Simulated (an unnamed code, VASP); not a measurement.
# GaSb in two plane-wave programs, part 3 of 4

Wanted: the spread between two codes on one cell, functional and k mesh. The structure shown is the end of the unnamed-code relaxation below.

VASP 6.6.1 and the unnamed code.

So far. Step 3 (VASP: single point, LDA, pair 1): The run ends at a pressure of -0.38 GPa, with forces up to 8.5e-4 eV/Å.

## 4. Differences

Known differences besides the potentials themselves: the two LDA forms differ slightly; the data sets hold 28 valence electrons in the unnamed code (on its PAW soft_1 files) and 18 in VASP; the cutoff is 420 eV in the unnamed code and 500 eV in VASP; VASP's log shows a relativistic correction to its local exchange, the unnamed code's none; the unnamed code's pressure holds a Pulay correction, VASP's none. Total energies have different zeros and are not compared.

Compared:

```csv
quantity,unnamed code,VASP,difference
pressure (GPa),-0.56,-0.38,-0.18
gap on the k mesh (eV),0.431,0.445,-0.014
```

A gap on the mesh is an upper bound, since the band edges may lie between its points.

## 5. The unnamed code: relaxation, LDA

This run makes the geometry at which the two programs are then compared. The cell compared in this pair holds 56.22 Å³, against 55.91 Å³ for the pair before.

The structure compared here is the end of the unnamed-code relaxation.

Contents of input.yaml:

```yaml
crystal:
  lattice:
    - [0.0, 2.9975247376, 3.1455424609]
    - [2.9975247376, 0.0, 3.1455424609]
    - [2.9975247376, 2.9975247376, 0.0]
  atoms:
    - { symbol: Ga, position: [2.30643e-05, 2.30643e-05, 3.9855e-06] }
    - { symbol: Sb, position: [0.7499769357, 0.7499769357, 0.7499960145] }
  conventional_axes: [[-1, 1, 1], [1, -1, 1], [1, 1, -1]]
kpoints:
  mp_grid: { grid: [12, 12, 12], shift: [0.5, 0.5, 0.5] }
hamiltonian:
  xc: lda
  pseudopotentials: { kind: paw, paw: { folder: soft_1 }, xc_functional: pbe }
scf:
  occupations: { method: gaussian, width: 0.015 }
output:
  forces: true
  stress: true
  eigenvalues: true
relax:
  adjacent_minimum: "off"
  f_tol: 0.001
  max_steps: 60
  cell: { stress_tol: 0.01, fix: [c, angles] }
```

Run with:

```console
$ dft run input.yaml --threads 4 --pin off --max-ram 10240MiB --backend cpu --events-out ev --progress --plain --runs-dir out
```

Numbers of over 12 decimals in the logs are rounded to 6 here.

The log of the run:

```text
[...]
Crystal: 2 atoms, lattice volume = 56.526 Å³
Basis set: ecut = 420 eV, 1115 PW (Γ)
Bands: 18, of which v1, the nominal top of the filled ones, is band 14 counted from 1 (13 counted from 0)
Symmetry: 2 space group operations
[...]
k-points: 468 of 1728 (time reversal used)
[...]
--- Relaxed structure (3 steps of the walk, 3 accepted, 1 SCFs on fresh bases) ---
[...]
cell:  # Å, volume = 56.2152 Å³
    - [0, 2.989263, 3.1455424609]
    - [2.989263, 0, 3.1455424609]
    - [2.989263, 2.989263, 0]
  atoms:
    - { symbol: Ga, position: [2.678362903071615e-5, 2.678362903071615e-5, -8.694872125767995e-7] }
    - { symbol: Sb, position: [0.749973, 0.749973, 0.750001] }
[key lines of the parts left out:]
SCF converged after 7 iterations
Free energy (F): -10043.105496 eV
Fermi energy:    7.923661 eV
P = ⅓ Tr σ = -0.8667 GPa (-8.667 kbar)
```

Wall time 34 s (4 threads of Intel Xeon Platinum 8375C at 2.90GHz (Ice Lake), shared host); peak memory 0.85 GiB.

## 6. VASP: single point, LDA, pair 2

The same cell, functional (in two slightly different forms), mesh and smearing now go to VASP, with its own data sets.

Contents of INCAR:

```
SYSTEM = GaSb
PREC = Accurate
ENCUT = 500
EDIFF = 1E-06
NELM = 120
ISMEAR = 0
SIGMA = 0.015
LREAL = .FALSE.
ALGO = Normal
GGA = CA
NBANDS = 15
LORBIT = 11
LWAVE = .FALSE.
LCHARG = .FALSE.
ISIF = 2
ISYM = 2
LASPH = .TRUE.
GGA_COMPAT = .FALSE.
EFERMI = MIDGAP
KPAR = 2
```

Contents of POSCAR:

```
GaSb
1.0
    0.0000000000      2.9892627403      3.1455424609
    2.9892627403      0.0000000000      3.1455424609
    2.9892627403      2.9892627403      0.0000000000
Ga Sb
1 1
Direct
    0.0000267836      0.0000267836      0.9999991305
    0.7499732164      0.7499732164      0.7500008695
```

Contents of KPOINTS:

```
Points of the shifted mesh
1728
Reciprocal
 0.0416666667  0.0416666667  0.0416666667 1
 0.0416666667  0.0416666667  0.1250000000 1
 0.0416666667  0.0416666667  0.2083333333 1
 0.0416666667  0.0416666667  0.2916666667 1
 0.0416666667  0.0416666667  0.3750000000 1
 0.0416666667  0.0416666667  0.4583333333 1
 0.0416666667  0.0416666667  0.5416666667 1
 0.0416666667  0.0416666667  0.6250000000 1
 0.0416666667  0.0416666667  0.7083333333 1
 0.0416666667  0.0416666667  0.7916666667 1
 0.0416666667  0.0416666667  0.8750000000 1
 0.0416666667  0.0416666667  0.9583333333 1
 0.0416666667  0.1250000000  0.0416666667 1
 0.0416666667  0.1250000000  0.1250000000 1
 0.0416666667  0.1250000000  0.2083333333 1
 0.0416666667  0.1250000000  0.2916666667 1
 0.0416666667  0.1250000000  0.3750000000 1
 0.0416666667  0.1250000000  0.4583333333 1
 0.0416666667  0.1250000000  0.5416666667 1
 0.0416666667  0.1250000000  0.6250000000 1
 0.0416666667  0.1250000000  0.7083333333 1
 0.0416666667  0.1250000000  0.7916666667 1
 0.0416666667  0.1250000000  0.8750000000 1
 0.0416666667  0.1250000000  0.9583333333 1
 0.0416666667  0.2083333333  0.0416666667 1
 0.0416666667  0.2083333333  0.1250000000 1
 0.0416666667  0.2083333333  0.2083333333 1
 0.0416666667  0.2083333333  0.2916666667 1
 0.0416666667  0.2083333333  0.3750000000 1
 0.0416666667  0.2083333333  0.4583333333 1
 0.0416666667  0.2083333333  0.5416666667 1
 0.0416666667  0.2083333333  0.6250000000 1
 0.0416666667  0.2083333333  0.7083333333 1
 0.0416666667  0.2083333333  0.7916666667 1
 0.0416666667  0.2083333333  0.8750000000 1
 0.0416666667  0.2083333333  0.9583333333 1
 0.0416666667  0.2916666667  0.0416666667 1
 0.0416666667  0.2916666667  0.1250000000 1
 0.0416666667  0.2916666667  0.2083333333 1
 0.0416666667  0.2916666667  0.2916666667 1
 0.0416666667  0.2916666667  0.3750000000 1
 0.0416666667  0.2916666667  0.4583333333 1
 0.0416666667  0.2916666667  0.5416666667 1
 0.0416666667  0.2916666667  0.6250000000 1
 0.0416666667  0.2916666667  0.7083333333 1
 0.0416666667  0.2916666667  0.7916666667 1
 0.0416666667  0.2916666667  0.8750000000 1
 0.0416666667  0.2916666667  0.9583333333 1
 0.0416666667  0.3750000000  0.0416666667 1
 0.0416666667  0.3750000000  0.1250000000 1
 0.0416666667  0.3750000000  0.2083333333 1
 0.0416666667  0.3750000000  0.2916666667 1
 0.0416666667  0.3750000000  0.3750000000 1
 0.0416666667  0.3750000000  0.4583333333 1
 0.0416666667  0.3750000000  0.5416666667 1
 0.0416666667  0.3750000000  0.6250000000 1
 0.0416666667  0.3750000000  0.7083333333 1
 0.0416666667  0.3750000000  0.7916666667 1
 0.0416666667  0.3750000000  0.8750000000 1
 0.0416666667  0.3750000000  0.9583333333 1
 0.0416666667  0.4583333333  0.0416666667 1
 0.0416666667  0.4583333333  0.1250000000 1
 0.0416666667  0.4583333333  0.2083333333 1
 0.0416666667  0.4583333333  0.2916666667 1
 0.0416666667  0.4583333333  0.3750000000 1
 0.0416666667  0.4583333333  0.4583333333 1
 0.0416666667  0.4583333333  0.5416666667 1
 0.0416666667  0.4583333333  0.6250000000 1
 0.0416666667  0.4583333333  0.7083333333 1
 0.0416666667  0.4583333333  0.7916666667 1
 0.0416666667  0.4583333333  0.8750000000 1
 0.0416666667  0.4583333333  0.9583333333 1
 0.0416666667  0.5416666667  0.0416666667 1
 0.0416666667  0.5416666667  0.1250000000 1
 0.0416666667  0.5416666667  0.2083333333 1
 0.0416666667  0.5416666667  0.2916666667 1
 0.0416666667  0.5416666667  0.3750000000 1
 0.0416666667  0.5416666667  0.4583333333 1
 0.0416666667  0.5416666667  0.5416666667 1
 0.0416666667  0.5416666667  0.6250000000 1
 0.0416666667  0.5416666667  0.7083333333 1
 0.0416666667  0.5416666667  0.7916666667 1
 0.0416666667  0.5416666667  0.8750000000 1
 0.0416666667  0.5416666667  0.9583333333 1
 0.0416666667  0.6250000000  0.0416666667 1
 0.0416666667  0.6250000000  0.1250000000 1
 0.0416666667  0.6250000000  0.2083333333 1
 0.0416666667  0.6250000000  0.2916666667 1
 0.0416666667  0.6250000000  0.3750000000 1
 0.0416666667  0.6250000000  0.4583333333 1
 0.0416666667  0.6250000000  0.5416666667 1
 0.0416666667  0.6250000000  0.6250000000 1
 0.0416666667  0.6250000000  0.7083333333 1
 0.0416666667  0.6250000000  0.7916666667 1
 0.0416666667  0.6250000000  0.8750000000 1
 0.0416666667  0.6250000000  0.9583333333 1
 0.0416666667  0.7083333333  0.0416666667 1
 0.0416666667  0.7083333333  0.1250000000 1
 0.0416666667  0.7083333333  0.2083333333 1
 0.0416666667  0.7083333333  0.2916666667 1
 0.0416666667  0.7083333333  0.3750000000 1
 0.0416666667  0.7083333333  0.4583333333 1
 0.0416666667  0.7083333333  0.5416666667 1
 0.0416666667  0.7083333333  0.6250000000 1
 0.0416666667  0.7083333333  0.7083333333 1
 0.0416666667  0.7083333333  0.7916666667 1
 0.0416666667  0.7083333333  0.8750000000 1
 0.0416666667  0.7083333333  0.9583333333 1
 0.0416666667  0.7916666667  0.0416666667 1
 0.0416666667  0.7916666667  0.1250000000 1
 0.0416666667  0.7916666667  0.2083333333 1
 0.0416666667  0.7916666667  0.2916666667 1
[... 1390 lines left out ...]
 0.8750000000  0.4583333333  0.1250000000 1
 0.8750000000  0.4583333333  0.2083333333 1
 0.8750000000  0.4583333333  0.2916666667 1
 0.8750000000  0.4583333333  0.3750000000 1
 0.8750000000  0.4583333333  0.4583333333 1
 0.8750000000  0.4583333333  0.5416666667 1
 0.8750000000  0.4583333333  0.6250000000 1
 0.8750000000  0.4583333333  0.7083333333 1
 0.8750000000  0.4583333333  0.7916666667 1
 0.8750000000  0.4583333333  0.8750000000 1
 0.8750000000  0.4583333333  0.9583333333 1
 0.8750000000  0.5416666667  0.0416666667 1
 0.8750000000  0.5416666667  0.1250000000 1
 0.8750000000  0.5416666667  0.2083333333 1
 0.8750000000  0.5416666667  0.2916666667 1
 0.8750000000  0.5416666667  0.3750000000 1
 0.8750000000  0.5416666667  0.4583333333 1
 0.8750000000  0.5416666667  0.5416666667 1
 0.8750000000  0.5416666667  0.6250000000 1
 0.8750000000  0.5416666667  0.7083333333 1
 0.8750000000  0.5416666667  0.7916666667 1
 0.8750000000  0.5416666667  0.8750000000 1
 0.8750000000  0.5416666667  0.9583333333 1
 0.8750000000  0.6250000000  0.0416666667 1
 0.8750000000  0.6250000000  0.1250000000 1
 0.8750000000  0.6250000000  0.2083333333 1
 0.8750000000  0.6250000000  0.2916666667 1
 0.8750000000  0.6250000000  0.3750000000 1
 0.8750000000  0.6250000000  0.4583333333 1
 0.8750000000  0.6250000000  0.5416666667 1
 0.8750000000  0.6250000000  0.6250000000 1
 0.8750000000  0.6250000000  0.7083333333 1
 0.8750000000  0.6250000000  0.7916666667 1
 0.8750000000  0.6250000000  0.8750000000 1
 0.8750000000  0.6250000000  0.9583333333 1
 0.8750000000  0.7083333333  0.0416666667 1
 0.8750000000  0.7083333333  0.1250000000 1
 0.8750000000  0.7083333333  0.2083333333 1
 0.8750000000  0.7083333333  0.2916666667 1
 0.8750000000  0.7083333333  0.3750000000 1
 0.8750000000  0.7083333333  0.4583333333 1
 0.8750000000  0.7083333333  0.5416666667 1
 0.8750000000  0.7083333333  0.6250000000 1
 0.8750000000  0.7083333333  0.7083333333 1
 0.8750000000  0.7083333333  0.7916666667 1
 0.8750000000  0.7083333333  0.8750000000 1
 0.8750000000  0.7083333333  0.9583333333 1
 0.8750000000  0.7916666667  0.0416666667 1
 0.8750000000  0.7916666667  0.1250000000 1
 0.8750000000  0.7916666667  0.2083333333 1
 0.8750000000  0.7916666667  0.2916666667 1
 0.8750000000  0.7916666667  0.3750000000 1
 0.8750000000  0.7916666667  0.4583333333 1
 0.8750000000  0.7916666667  0.5416666667 1
 0.8750000000  0.7916666667  0.6250000000 1
 0.8750000000  0.7916666667  0.7083333333 1
 0.8750000000  0.7916666667  0.7916666667 1
 0.8750000000  0.7916666667  0.8750000000 1
 0.8750000000  0.7916666667  0.9583333333 1
 0.8750000000  0.8750000000  0.0416666667 1
 0.8750000000  0.8750000000  0.1250000000 1
 0.8750000000  0.8750000000  0.2083333333 1
 0.8750000000  0.8750000000  0.2916666667 1
 0.8750000000  0.8750000000  0.3750000000 1
 0.8750000000  0.8750000000  0.4583333333 1
 0.8750000000  0.8750000000  0.5416666667 1
 0.8750000000  0.8750000000  0.6250000000 1
 0.8750000000  0.8750000000  0.7083333333 1
 0.8750000000  0.8750000000  0.7916666667 1
 0.8750000000  0.8750000000  0.8750000000 1
 0.8750000000  0.8750000000  0.9583333333 1
 0.8750000000  0.9583333333  0.0416666667 1
 0.8750000000  0.9583333333  0.1250000000 1
 0.8750000000  0.9583333333  0.2083333333 1
 0.8750000000  0.9583333333  0.2916666667 1
 0.8750000000  0.9583333333  0.3750000000 1
 0.8750000000  0.9583333333  0.4583333333 1
 0.8750000000  0.9583333333  0.5416666667 1
 0.8750000000  0.9583333333  0.6250000000 1
 0.8750000000  0.9583333333  0.7083333333 1
 0.8750000000  0.9583333333  0.7916666667 1
 0.8750000000  0.9583333333  0.8750000000 1
 0.8750000000  0.9583333333  0.9583333333 1
 0.9583333333  0.0416666667  0.0416666667 1
 0.9583333333  0.0416666667  0.1250000000 1
 0.9583333333  0.0416666667  0.2083333333 1
 0.9583333333  0.0416666667  0.2916666667 1
 0.9583333333  0.0416666667  0.3750000000 1
 0.9583333333  0.0416666667  0.4583333333 1
 0.9583333333  0.0416666667  0.5416666667 1
 0.9583333333  0.0416666667  0.6250000000 1
 0.9583333333  0.0416666667  0.7083333333 1
 0.9583333333  0.0416666667  0.7916666667 1
 0.9583333333  0.0416666667  0.8750000000 1
 0.9583333333  0.0416666667  0.9583333333 1
 0.9583333333  0.1250000000  0.0416666667 1
 0.9583333333  0.1250000000  0.1250000000 1
 0.9583333333  0.1250000000  0.2083333333 1
 0.9583333333  0.1250000000  0.2916666667 1
 0.9583333333  0.1250000000  0.3750000000 1
 0.9583333333  0.1250000000  0.4583333333 1
 0.9583333333  0.1250000000  0.5416666667 1
 0.9583333333  0.1250000000  0.6250000000 1
 0.9583333333  0.1250000000  0.7083333333 1
 0.9583333333  0.1250000000  0.7916666667 1
 0.9583333333  0.1250000000  0.8750000000 1
 0.9583333333  0.1250000000  0.9583333333 1
 0.9583333333  0.2083333333  0.0416666667 1
 0.9583333333  0.2083333333  0.1250000000 1
 0.9583333333  0.2083333333  0.2083333333 1
 0.9583333333  0.2083333333  0.2916666667 1
 0.9583333333  0.2083333333  0.3750000000 1
 0.9583333333  0.2083333333  0.4583333333 1
 0.9583333333  0.2083333333  0.5416666667 1
 0.9583333333  0.2083333333  0.6250000000 1
 0.9583333333  0.2083333333  0.7083333333 1
 0.9583333333  0.2083333333  0.7916666667 1
 0.9583333333  0.2083333333  0.8750000000 1
 0.9583333333  0.2083333333  0.9583333333 1
 0.9583333333  0.2916666667  0.0416666667 1
 0.9583333333  0.2916666667  0.1250000000 1
 0.9583333333  0.2916666667  0.2083333333 1
 0.9583333333  0.2916666667  0.2916666667 1
 0.9583333333  0.2916666667  0.3750000000 1
 0.9583333333  0.2916666667  0.4583333333 1
 0.9583333333  0.2916666667  0.5416666667 1
 0.9583333333  0.2916666667  0.6250000000 1
 0.9583333333  0.2916666667  0.7083333333 1
 0.9583333333  0.2916666667  0.7916666667 1
 0.9583333333  0.2916666667  0.8750000000 1
 0.9583333333  0.2916666667  0.9583333333 1
 0.9583333333  0.3750000000  0.0416666667 1
 0.9583333333  0.3750000000  0.1250000000 1
 0.9583333333  0.3750000000  0.2083333333 1
 0.9583333333  0.3750000000  0.2916666667 1
 0.9583333333  0.3750000000  0.3750000000 1
 0.9583333333  0.3750000000  0.4583333333 1
 0.9583333333  0.3750000000  0.5416666667 1
 0.9583333333  0.3750000000  0.6250000000 1
 0.9583333333  0.3750000000  0.7083333333 1
 0.9583333333  0.3750000000  0.7916666667 1
 0.9583333333  0.3750000000  0.8750000000 1
 0.9583333333  0.3750000000  0.9583333333 1
 0.9583333333  0.4583333333  0.0416666667 1
 0.9583333333  0.4583333333  0.1250000000 1
 0.9583333333  0.4583333333  0.2083333333 1
 0.9583333333  0.4583333333  0.2916666667 1
 0.9583333333  0.4583333333  0.3750000000 1
 0.9583333333  0.4583333333  0.4583333333 1
 0.9583333333  0.4583333333  0.5416666667 1
 0.9583333333  0.4583333333  0.6250000000 1
 0.9583333333  0.4583333333  0.7083333333 1
 0.9583333333  0.4583333333  0.7916666667 1
 0.9583333333  0.4583333333  0.8750000000 1
 0.9583333333  0.4583333333  0.9583333333 1
 0.9583333333  0.5416666667  0.0416666667 1
 0.9583333333  0.5416666667  0.1250000000 1
 0.9583333333  0.5416666667  0.2083333333 1
 0.9583333333  0.5416666667  0.2916666667 1
 0.9583333333  0.5416666667  0.3750000000 1
 0.9583333333  0.5416666667  0.4583333333 1
 0.9583333333  0.5416666667  0.5416666667 1
 0.9583333333  0.5416666667  0.6250000000 1
 0.9583333333  0.5416666667  0.7083333333 1
 0.9583333333  0.5416666667  0.7916666667 1
 0.9583333333  0.5416666667  0.8750000000 1
 0.9583333333  0.5416666667  0.9583333333 1
 0.9583333333  0.6250000000  0.0416666667 1
 0.9583333333  0.6250000000  0.1250000000 1
 0.9583333333  0.6250000000  0.2083333333 1
 0.9583333333  0.6250000000  0.2916666667 1
 0.9583333333  0.6250000000  0.3750000000 1
 0.9583333333  0.6250000000  0.4583333333 1
 0.9583333333  0.6250000000  0.5416666667 1
 0.9583333333  0.6250000000  0.6250000000 1
 0.9583333333  0.6250000000  0.7083333333 1
 0.9583333333  0.6250000000  0.7916666667 1
 0.9583333333  0.6250000000  0.8750000000 1
 0.9583333333  0.6250000000  0.9583333333 1
 0.9583333333  0.7083333333  0.0416666667 1
 0.9583333333  0.7083333333  0.1250000000 1
 0.9583333333  0.7083333333  0.2083333333 1
 0.9583333333  0.7083333333  0.2916666667 1
 0.9583333333  0.7083333333  0.3750000000 1
 0.9583333333  0.7083333333  0.4583333333 1
 0.9583333333  0.7083333333  0.5416666667 1
 0.9583333333  0.7083333333  0.6250000000 1
 0.9583333333  0.7083333333  0.7083333333 1
 0.9583333333  0.7083333333  0.7916666667 1
 0.9583333333  0.7083333333  0.8750000000 1
 0.9583333333  0.7083333333  0.9583333333 1
 0.9583333333  0.7916666667  0.0416666667 1
 0.9583333333  0.7916666667  0.1250000000 1
 0.9583333333  0.7916666667  0.2083333333 1
 0.9583333333  0.7916666667  0.2916666667 1
 0.9583333333  0.7916666667  0.3750000000 1
 0.9583333333  0.7916666667  0.4583333333 1
 0.9583333333  0.7916666667  0.5416666667 1
 0.9583333333  0.7916666667  0.6250000000 1
 0.9583333333  0.7916666667  0.7083333333 1
 0.9583333333  0.7916666667  0.7916666667 1
 0.9583333333  0.7916666667  0.8750000000 1
 0.9583333333  0.7916666667  0.9583333333 1
 0.9583333333  0.8750000000  0.0416666667 1
 0.9583333333  0.8750000000  0.1250000000 1
 0.9583333333  0.8750000000  0.2083333333 1
 0.9583333333  0.8750000000  0.2916666667 1
 0.9583333333  0.8750000000  0.3750000000 1
 0.9583333333  0.8750000000  0.4583333333 1
 0.9583333333  0.8750000000  0.5416666667 1
 0.9583333333  0.8750000000  0.6250000000 1
 0.9583333333  0.8750000000  0.7083333333 1
 0.9583333333  0.8750000000  0.7916666667 1
 0.9583333333  0.8750000000  0.8750000000 1
 0.9583333333  0.8750000000  0.9583333333 1
 0.9583333333  0.9583333333  0.0416666667 1
 0.9583333333  0.9583333333  0.1250000000 1
 0.9583333333  0.9583333333  0.2083333333 1
 0.9583333333  0.9583333333  0.2916666667 1
 0.9583333333  0.9583333333  0.3750000000 1
 0.9583333333  0.9583333333  0.4583333333 1
 0.9583333333  0.9583333333  0.5416666667 1
 0.9583333333  0.9583333333  0.6250000000 1
 0.9583333333  0.9583333333  0.7083333333 1
 0.9583333333  0.9583333333  0.7916666667 1
 0.9583333333  0.9583333333  0.8750000000 1
 0.9583333333  0.9583333333  0.9583333333 1
```

The projector-augmented-wave data sets are Ga_d and Sb (LDA family, release 64).

Run with:

```console
$ mpirun -np 2 vasp_std
```

The log of the run:

```text
[... set-up lines as in an earlier step ...]
 entering main loop
       N       E                     dE             d eps       ncg     rms          rms(c)
DAV:   1     0.807529286767E+02    0.80753E+02   -0.85254E+03 52471   0.145E+03
DAV:   2    -0.250850783647E+01   -0.83261E+02   -0.80419E+02 61108   0.301E+02
DAV:   3    -0.866894370426E+01   -0.61604E+01   -0.61433E+01 61745   0.679E+01
DAV:   4    -0.877973018160E+01   -0.11079E+00   -0.11077E+00 64773   0.103E+01
[...]
DAV:  10    -0.865840300884E+01    0.68971E-05   -0.16961E-05 67329   0.362E-02    0.135E-02
DAV:  11    -0.865840527414E+01   -0.22653E-05   -0.43322E-06 59505   0.196E-02    0.509E-03
DAV:  12    -0.865840524381E+01    0.30332E-07   -0.19991E-07 38093   0.359E-03
   1 F= -.86584052E+01 E0= -.86584052E+01  d E =-.987127E-32
```

OUTCAR, selected parts (step 6):

```text
  Total        0.0606243      0.0606243     -0.8489135     -0.0034157     -0.0015220     -0.0015220
  in kB        1.7278392      1.7278392    -24.1947019     -0.0973499     -0.0433787     -0.0433778
  external PRESSURE =      -6.9130078 kB  Pullay stress =       0.0000000 kB

 POSITION                                       TOTAL-FORCE (eV/Angst)
 -----------------------------------------------------------------------------------
      2.98934      2.98934      0.00017        -0.000059     -0.000059     -0.000191
      4.48382      4.48382      4.71815         0.000059      0.000059      0.000191
 -----------------------------------------------------------------------------------
    total drift:                                0.000000      0.000000      0.000011

  FREE ENERGIE OF THE ION-ELECTRON SYSTEM (eV)
  ---------------------------------------------------
  free  energy   TOTEN  =        -8.6584052438 eV

  energy  without entropy=       -8.6584052438  energy(sigma->0) =       -8.65840524

[... 1 part as in an earlier step ...]

[... 2 further parts left out ...]
[key lines of the parts left out:]
E-fermi :   5.0595
```

The run ends at a pressure of -0.69 GPa, with forces up to 2.1e-4 eV/Å.

## 7. Comparison

What differs besides the data sets and the points named for the pairs above, as far as they apply: the data sets hold 28 valence electrons in the unnamed code (on its PAW soft_1 files) and 18 in VASP. Total energies have different zeros and are not compared.

Compared:

```csv
quantity,unnamed code,VASP,difference
pressure (GPa),-0.87,-0.69,-0.18
gap on the k mesh (eV),0.225,0.238,-0.013
```

A gap on the mesh is an upper bound, since the band edges may lie between its points.

(Part 3 of 4 ends here.)

[Lines on the potential files, build, host, timing and source positions are cut from VASP's logs without a mark.]

[Logs are printed without paths, hosts, clocks, repeated set-up lines and the standing remarks that a program may print on its own settings, such as how far it seeks lower states.]

[Hosts, paths, dates, database ids (printed as entryN), source tags and the programs' standing remarks are cut or masked in the printed files.]

[VASP runs that did not converge can be left out without a line of their own.]
